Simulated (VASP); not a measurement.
System: CaO (Lime), space group Fm-3m.

```
Ca O
1.0
     0.00000    2.40650    2.40650
     2.40650    0.00000    2.40650
     2.40650    2.40650    0.00000
Ca O
1 1
Direct
  0.00000 0.00000 0.00000
  0.50000 0.50000 0.50000
```

Computed with VASP 6.6.1: PBE; plane waves and PAW (Ca_sv_GW, O_GW). Settings: PAW datasets (Ca_sv_GW, O_GW), PAW release PBE 64, 10×10×10 k-mesh, ENCUT 440 eV, ISMEAR 0, SIGMA 0.01 eV.

The highest empty bands on the path are converged less tightly, to about 0.1 eV.

Q: Predict the electronic bands.

The 16 valence electrons fill 8 bands exactly, which allows a gap. On this path the gap is indirect, 3.65 eV, with the valence top at Γ and the conduction bottom at X. The least direct gap is 4.03 eV.

The electronic bands at the labelled points (eV, zero at the valence-band top; v1 is the highest filled band, c1 the lowest empty one):

```csv
point,v3,v2,v1,c1,c2,c3,c4
Γ,0.00,0.00,0.00,4.70,6.23,6.23,6.23
0.45 of the way,-1.58,-0.27,-0.27,4.89,6.38,7.81,7.81
X,-1.31,-0.38,-0.38,3.65,8.02,8.87,9.51
0.45 of the way,-1.27,-0.78,-0.62,4.35,8.23,8.45,9.31
W,-1.27,-1.07,-1.07,6.31,6.31,8.36,9.51
0.45 of the way,-1.30,-1.17,-0.89,5.52,7.24,8.42,9.37
K,-1.33,-1.22,-0.78,5.14,7.97,8.53,9.02
0.45 of the way,-1.91,-0.99,-0.64,6.18,7.17,7.36,8.15
Γ,0.00,0.00,0.00,4.70,6.23,6.23,6.23
0.45 of the way,-1.34,-0.57,-0.57,6.19,6.57,7.03,7.03
L,-2.61,-1.18,-1.18,7.04,8.34,8.34,8.45
0.45 of the way,-2.23,-1.15,-1.07,6.67,7.32,8.49,9.06
U,-1.33,-1.22,-0.78,5.14,7.97,8.53,9.02
0.45 of the way,-1.31,-1.19,-0.86,5.41,7.42,8.45,9.31
W,-1.27,-1.07,-1.07,6.31,6.31,8.36,9.51
0.45 of the way,-1.95,-1.11,-1.03,6.68,6.72,8.82,8.84
L,-2.61,-1.18,-1.18,7.04,8.34,8.34,8.45
0.45 of the way,-2.23,-1.15,-1.07,6.67,7.32,8.49,9.06
K,-1.33,-1.22,-0.78,5.14,7.97,8.53,9.02
jump to U,-1.33,-1.22,-0.78,5.14,7.97,8.53,9.02
0.45 of the way,-1.29,-0.75,-0.52,4.16,8.24,8.83,9.17
X,-1.31,-0.38,-0.38,3.65,8.02,8.87,9.51
```

Of the projections kept (Ca, O), the largest for each band there; the rest of the weight can lie on other orbitals:

```csv
point,v3,v2,v1,c1,c2,c3,c4
Γ,O 0.99,O 0.99,O 0.99,Ca 0.78,Ca 1.00,Ca 1.00,Ca 1.00
X,O 0.88,O 0.96,O 0.96,Ca 1.00,Ca 0.89,Ca 1.00,Ca 1.00
W,O 0.82,O 0.88,O 0.88,Ca 0.82,Ca 0.82,Ca 0.92,Ca 1.00
K,O 0.82,O 0.87,O 0.89,Ca 0.86,Ca 0.81,Ca 0.89,Ca 1.00
Γ,O 0.99,O 0.99,O 0.99,Ca 0.78,Ca 1.00,Ca 1.00,Ca 1.00
L,O 0.67,O 0.83,O 0.83,Ca 0.68,Ca 0.93,Ca 0.93,Ca 0.64
```

The electronic bands as a text plot (rows in eV, shown from -2.6 to 6.2 only):

```
    6.0 |++ +        ++      +++++++++       +              +
    5.7 |  +           +       +              +  +
    5.3 | + +           ++      +   +          ++            +
    4.9 |+          +            + +
    4.6 |    +                    +                           +
    4.2 |     +    +
    3.8 |      ++++                                            ++
    3.5 |
    3.1 |
    2.7 |
    2.4 |
    2.0 |
    1.6 |
    1.3 |
    0.9 |
    0.5 |
    0.1 |*                       **
   -0.2 |*********             *** ***                          *
   -0.6 | *       **         ****   * *                       ***
   -1.0 |  *        ************     * **   ***********   *****
   -1.3 |   *   **********               ***********  ***********
   -1.7 |    ***              *       *       *     *       *
   -2.1 |                 ****         *    **       *     *
   -2.4 |                               ****          *****
         Γ       X    W  K        Γ      L     U  W     L   K|U X
```

The run (VASP, SCF and bands, PBE, CaO, 2 atoms, k-mesh 10×10×10, cutoff 440 eV) took 4.8 s on 8 MPI ranks of Intel Xeon 6975P-C (Granite Rapids), shared host.

[Lines on the potential files, build, host, timing and source positions are cut from VASP's logs without a mark.]

[Logs are printed without paths, hosts, clocks, repeated set-up lines and the standing remarks that a program may print on its own settings, such as how far it seeks lower states.]

[Hosts, paths, dates, database ids (printed as entryN), source tags and the programs' standing remarks are cut or masked in the printed files.]

[Pressures printed for these runs are not shown converged in the cutoff: they can be off by several GPa and have the wrong sign.]

[In band tables of VASP the shares of atoms and orbitals are scaled to a sum of 1 inside the atoms' spheres.]
